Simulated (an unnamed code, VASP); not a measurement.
# AlP: VASP beside the unnamed code, part 2 of 2

Aim: how closely do two programs agree when they are given the same cell, functional and k mesh? The cell is taken from a series of runs on this material, whose earlier steps may have relaxed, scaled, displaced or heated it; both programs get it as it stands.

VASP 6.6.1 and the unnamed code.

So far: Starting point; VASP: zone-centre phonons, PBE with D3(BJ).

## Step 3: unnamed code: zone-centre phonons, PBE with D3(BJ)

Level of this step: the unnamed code beside VASP: Kohn-Sham DFT, plane waves, PBE with D3(BJ) (unnamed code).

The unnamed code runs on its default PAW (the set named soft_2) files.

The same cell, functional and mesh now go to the unnamed code, which takes its cutoff from its data sets.

input.yaml

```yaml
crystal:
  lattice:
    - [0.0, 2.7261134393, 2.7261134393]
    - [2.7261134393, 0.0, 2.7261134393]
    - [2.7261134393, 2.7261134393, 0.0]
  atoms:
    - { symbol: Al, position: [0.0, 0.0, 0.0] }
    - { symbol: P, position: [0.25, 0.25, 0.25] }
kpoints:
  mp_grid: { grid: [8, 8, 8] }
hamiltonian:
  xc: pbe
  dispersion: d3bj
scf:
  occupations: { method: fixed }
output:
  eigenvalues: true
phonons:
  method: dfpt
  dielectric: true
  rigid_motions: translations
```

Started as:

```bash
$ dft run input.yaml --threads 4 --pin off --max-ram 7168MiB --backend cpu --events-out ev --progress --plain --runs-dir out
```

Numbers of over 12 decimals in the logs are rounded to 6 here.

The log of the run:

```text
Engine: dft, aarch64-unknown-linux-gnu
Pseudopotentials: kind: paw
Pseudopotential: Al, paw, valence charge 3, recommended cutoff 420 eV (normal), Al.paw
Pseudopotential: P, paw, valence charge 5, recommended cutoff 420 eV (normal), P.paw
Functional definition: PBE
  parameter kappa = 0.804
  parameter beta = 0.066725
  exchange = pbe_x(kappa = kappa, mu = beta*pi^2/3)
  correlation = pbe_c(beta = beta)
Crystal: 2 atoms, lattice volume = 40.519 Å³
Basis set: ecut = 420 eV, 821 PW (Γ), exchange–correlation on 54×54×54 points (8 copies of the dense FFT grid, shifted against one another)
Bands: 8, of which v1, the nominal top of the filled ones, is band 4 counted from 1 (3 counted from 0)
Symmetry: 24 space group operations
k-points: 95 of 512 (irreducible under 4 space group operations, time reversal used)
Non-local potential: Al, projectors of the file, l = 0: 2, l = 1: 2, l = 2: 1
Non-local potential: P, projectors of the file, l = 0: 2, l = 1: 2, l = 2: 2
PAW form: soft (Blöchl's): semilocal exchange-correlation on the pseudo side does not see the compensation charge
PAW one-centre angular grid: Al, 110 points (default); XC on 64 Gauss nodes
PAW one-centre angular grid: P, 110 points (default); XC on 64 Gauss nodes
Initial density: superposition of atomic densities (neutral atoms: chi_scale 0, normalization atom), corrected by the library's trained network
Initial wavefunctions: pseudopotential atomic-orbital guess
Functional: x = pbe(κ = 0.804, μ = 0.219515), c = pbe(β = 0.066725)
SCF iter   1: F=—  HF=-1295.052449 eV  |F-HF|=—  |Δ(HF+E_count)|=         —  Δρ=1.21e-3  dr2=9.77e-4  ethr=1.77e-3  ⟨swp⟩=5.4  Hψ=5574  notcnv=0  defer=176
preconditioner: auto → none  [insulator: Δε(μ)=1.558 eV  Ē_g=9.992 eV  n_scr=8 (ndim 8)  ℏωp=16.5 eV  f_vac=0.000  ε∞_Penn≈3.7]
SCF iter   2: F=—  HF=-1295.052196 eV  |F-HF|=—  |Δ(HF+E_count)|=   2.53e-4  Δρ=3.72e-4  dr2=4.30e-5  ethr=1.22e-5  ⟨swp⟩=2.7  Hψ=2066  notcnv=0  defer=183
SCF iter   3: F=—  HF=-1295.052249 eV  |F-HF|=—  |Δ(HF+E_count)|=   5.35e-5  Δρ=1.55e-4  dr2=6.03e-6  ethr=5.38e-7  ⟨swp⟩=2.2  Hψ=1110  notcnv=0  defer=180
SCF iter   4: F=—  HF=-1295.052259 eV  |F-HF|=—  |Δ(HF+E_count)|=   9.94e-6  Δρ=2.17e-5  dr2=3.12e-7  ethr=7.54e-8  ⟨swp⟩=2.3  Hψ=1120  notcnv=0  defer=158
SCF iter   5: F=—  HF=-1295.052259 eV  |F-HF|=—  |Δ(HF+E_count)|=   2.68e-7  Δρ=7.15e-6  dr2=3.21e-8  ethr=3.90e-9  ⟨swp⟩=2.1  Hψ=1150  notcnv=0  defer=143
SCF iter   6: F=—  HF=-1295.052259 eV  |F-HF|=—  |Δ(HF+E_count)|=   9.77e-9  Δρ=1.89e-6  dr2=2.09e-9  ethr=4.01e-10  ⟨swp⟩=2.5  Hψ=1069  notcnv=0  defer=145
SCF iter   7: F=-1295.052259 eV  HF=-1295.052259 eV  |F-HF|=1.48e-11  |Δ(HF+E_count)|=  3.87e-10  Δρ=2.17e-7  dr2=2.41e-11  ethr=1.25e-12  ⟨swp⟩=10.8  Hψ=7442  notcnv=0
SCF 1 converged in 7 iterations: F = -1295.052259 eV  dr2 = 2.41e-11
  greatest PAW one-centre occupation: 0.781 electrons in one spin orbital (limit 2), on the P atom at site 1 (counted from 0), in its partial waves of l = 0
DFPT response loops at Γ: preconditioner auto → none (the input reference at scf.mixing.eps_inf says where Resta's filter doesn't serve); β = 0.50; Broyden in place of MSR1
── the response to a field inside a basis, on 8×8×8 k-points: an SCF that follows is theirs, and a resumed run solves both again ──
Bands: 5, of which v1, the nominal top of the filled ones, is band 4 counted from 1 (3 counted from 0)
k-points: 60 of 512 (irreducible under 6 space group operations, time reversal used)
Initial density: handed on by an earlier stage of this run
Initial wavefunctions: pseudopotential atomic-orbital guess (no wavefunctions were taken with the density)
Eigensolver: Dense (60 Hₖ)
SCF iter   1: F=—  HF=-1295.052945 eV  |F-HF|=—  |Δ(HF+E_count)|=         —  Δρ=5.35e-5  dr2=1.08e-6  ethr=1.00e-1
preconditioner: auto → none  [insulator: Δε(μ)=1.774 eV  Ē_g=7.838 eV  n_scr=8 (ndim 8)  ℏωp=16.5 eV  f_vac=0.000  ε∞_Penn≈5.4]
SCF iter   2: F=-1295.052945 eV  HF=-1295.052945 eV  |F-HF|=1.96e-7  |Δ(HF+E_count)|=   2.45e-7  Δρ=2.45e-5  dr2=7.63e-8  ethr=1.35e-8
SCF 1 converged in 2 iterations: F = -1295.052945 eV  dr2 = 7.63e-8
DFPT response loops at Γ: mixed as the last ones told, above
WARN: field response: ε∞ stands inside a basis, on 8×8×8 points; the force constants stand on the 8×8×8 k-mesh, whose period is 13.52 times the interband length at k = (0.0000, 0.0000, 0.0000), direct gap 3.344 eV, under 14: take them and everything formed from them as unconverged, and compare with a denser kpoints.mp_grid
SCF converged after 7 iterations
Free energy (F): -1295.052259 eV
Harris-Foulkes:  -1295.052259 eV  (|F-HF|=1.48e-11)
Internal energy: -1295.052259 eV  (E = F + TS)
E sigma→0 (E₀):  -1295.052259 eV
Fermi energy:    5.086053 eV
--- Per-component energies (eV) ---
  E_band       = 5.087802
  E_kinetic    = 94.082312
  E_local      = -81.897848  (includes V_loc(G=0)·N_el)
  E_nonlocal   = 44.708571
  E_hartree    = 24.903178
  E_xc         = -101.661042
  E_vxc        = -90.217384  (∫ρ·V_xc dr)
  E_paw        = -1036.947846  (= ΣΔE_a)
  E_vpaw       = -11.394172  (= ΣTr[D̂ρ^β])
  E_aug_tail   = 0.000001  (compensation charges beyond the density's cutoff)
  E_ewald      = -237.620432
  E_disp       = -0.619153  (pairwise vdW)
  E_smearing   = -0.000000  (= −TS)
  E_closure    = -0.000000  (closes the sum)
  Σ components = -1295.052259   (vs F -1295.052259, Δ=0.00e0)
--- Band table (eV; the first three rows and the last of 95) ---
  k-point 0: bands = ["-6.4382", "5.0861", "5.0861", "5.0861", "8.4302", "9.6554", "9.6554", "9.6554"]
  k-point 1: bands = ["-6.2651", "3.8637", "4.9378", "4.9378", "8.8281", "9.9388", "9.9388", "10.1976"]
  k-point 2: bands = ["-5.7778", "1.9085", "4.6433", "4.6433", "8.4351", "10.2410", "10.2410", "12.0496"]
  k-point 94: bands = ["-4.0332", "0.1618", "1.9030", "2.2644", "9.4061", "11.0465", "11.2246", "11.4808"]
--- Phonons (Γ-DFPT): 2 representative perturbations + reference, on 95 of 512 k-points (Σ response iterations 6) ---
  k mesh reduced under 4 symmetry operations, with k and −k counted as one. Each operation leaves every solved perturbation unchanged. A smaller set is not considered because the run solves the response to a homogeneous field
  ASR residual: 1.867e-4 → 0.000e0 eV/Å²; symmetrization residual: 3.241e-7 eV/Å²
  pairwise dispersion correction: d3bj (s6 = 1.0, s8 = 0.7875, a1 = 0.4289, a2_bohr = 4.4407), with the weights of each atom's references fixed at the reference crystal's, and the forces and stress that the weights' published response gives there kept as a pressure on the atom's counted neighbours (hamiltonian.dispersion)
  ASR residual per site (eV/Å²): 1.96e-5 1.87e-4
  Γ frequencies (cm⁻¹): 0.00 0.00 0.00 442.23 442.23 442.23
  ε∞ (high-frequency dielectric tensor):
        8.073939    -0.000000    -0.000000
       -0.000000     8.073939     0.000000
       -0.000000     0.000000     8.073939
  ε⁰ (static dielectric tensor: ions relaxed, cell fixed):
       10.210030     0.000000    -0.000000
        0.000000    10.210030     0.000000
       -0.000000     0.000000    10.210030
  ε⁰ − ε∞ (ionic part):
        2.136091     0.000000     0.000000
        0.000000     2.136091     0.000000
        0.000000     0.000000     2.136091
  softest optical mode at Γ: 442.23 cm⁻¹; the repairs (sum rule, projections) moved no ω² at Γ by more than (1.29 cm⁻¹)²
  Born effective charges Z* (e; rows j = field, columns β = displacement):
    site 0:
         2.22722   -0.00000    0.00000
         0.00000    2.22722    0.00000
         0.00000    0.00000    2.22722
    site 1:
        -2.22722    0.00000   -0.00000
        -0.00000   -2.22722   -0.00000
        -0.00000   -0.00000   -2.22722
  Z* charge neutrality: 4.144e-4 e pre-enforcement
  solved inside a basis spanned on kpoints, on 8×8×8 k-points, its susceptibility summed on 12×12×12: ε∞ is read to err by 2.2e-2, Z* by 7.6e-3 e (field_mesh: kpoints solves on kpoints); Z* is corrected for what the basis lacks
  optical modes at Γ without the LO–TO term, one row a degenerate level:
      ω (cm⁻¹)  modes    IR ((D/Å)²/amu)
        442.23      3            23.8090
  optical modes at Γ + LO–TO along q̂ = [1.0000, 0.0000, 0.0000]:
      ω (cm⁻¹)  modes    IR ((D/Å)²/amu)
        442.23      2            15.8727
        497.30      1             7.9363
  optical modes at Γ + LO–TO along q̂ = [0.0000, 1.0000, 0.0000]:
      ω (cm⁻¹)  modes    IR ((D/Å)²/amu)
        442.23      2            15.8727
        497.30      1             7.9363
  optical modes at Γ + LO–TO along q̂ = [0.0000, 0.0000, 1.0000]:
      ω (cm⁻¹)  modes    IR ((D/Å)²/amu)
        442.23      2            15.8727
        497.30      1             7.9363
```

Run time: 7.7 s. Hardware: 4 threads of Arm Neoverse V1, shared host; peak memory 0.41 GiB.

## Step 4: Side by side

Known differences besides the potentials themselves: fixed occupations in the unnamed code, narrow Gaussian smearing in VASP; the cutoff is 420 eV in the unnamed code and 500 eV in VASP; the unnamed code takes the dispersion share of the force constants at frozen C6 weights, VASP differentiates the full forces; VASP uses finite displacements, the unnamed code perturbation theory. Total energies have different zeros and are not compared.

The two programs side by side:

```tsv
quantity	unnamed code	VASP	difference
optical mode 1 to 3 (cm⁻¹)	442.2	441.4	+0.20 %
```

Modes are paired by rising frequency, not by their patterns, so a pair may set unlike modes beside each other; they are those without the splitting of longitudinal modes.

## Step 5: What came out

```yaml
r_m_s_difference_of_the_optical_zone_centre_modes_each_program_s_sorted_by_frequency_zone_centre_phonons_pbe_with_d3_bj: 0.87 cm⁻¹
```

What this shows: The r.m.s. difference of the optical zone-centre modes, each program's sorted by frequency is 0.87 cm⁻¹ (zone-centre phonons, PBE with D3(BJ)). How closely two codes agree says nothing of how well the functional describes the real material.

[Lines on the potential files, build, host, timing and source positions are cut from VASP's logs without a mark.]

[Logs are printed without paths, hosts, clocks, repeated set-up lines and the standing remarks that a program may print on its own settings, such as how far it seeks lower states.]

[Hosts, paths, dates, database ids (printed as entryN), source tags and the programs' standing remarks are cut or masked in the printed files.]

[VASP runs that did not converge can be left out without a line of their own.]
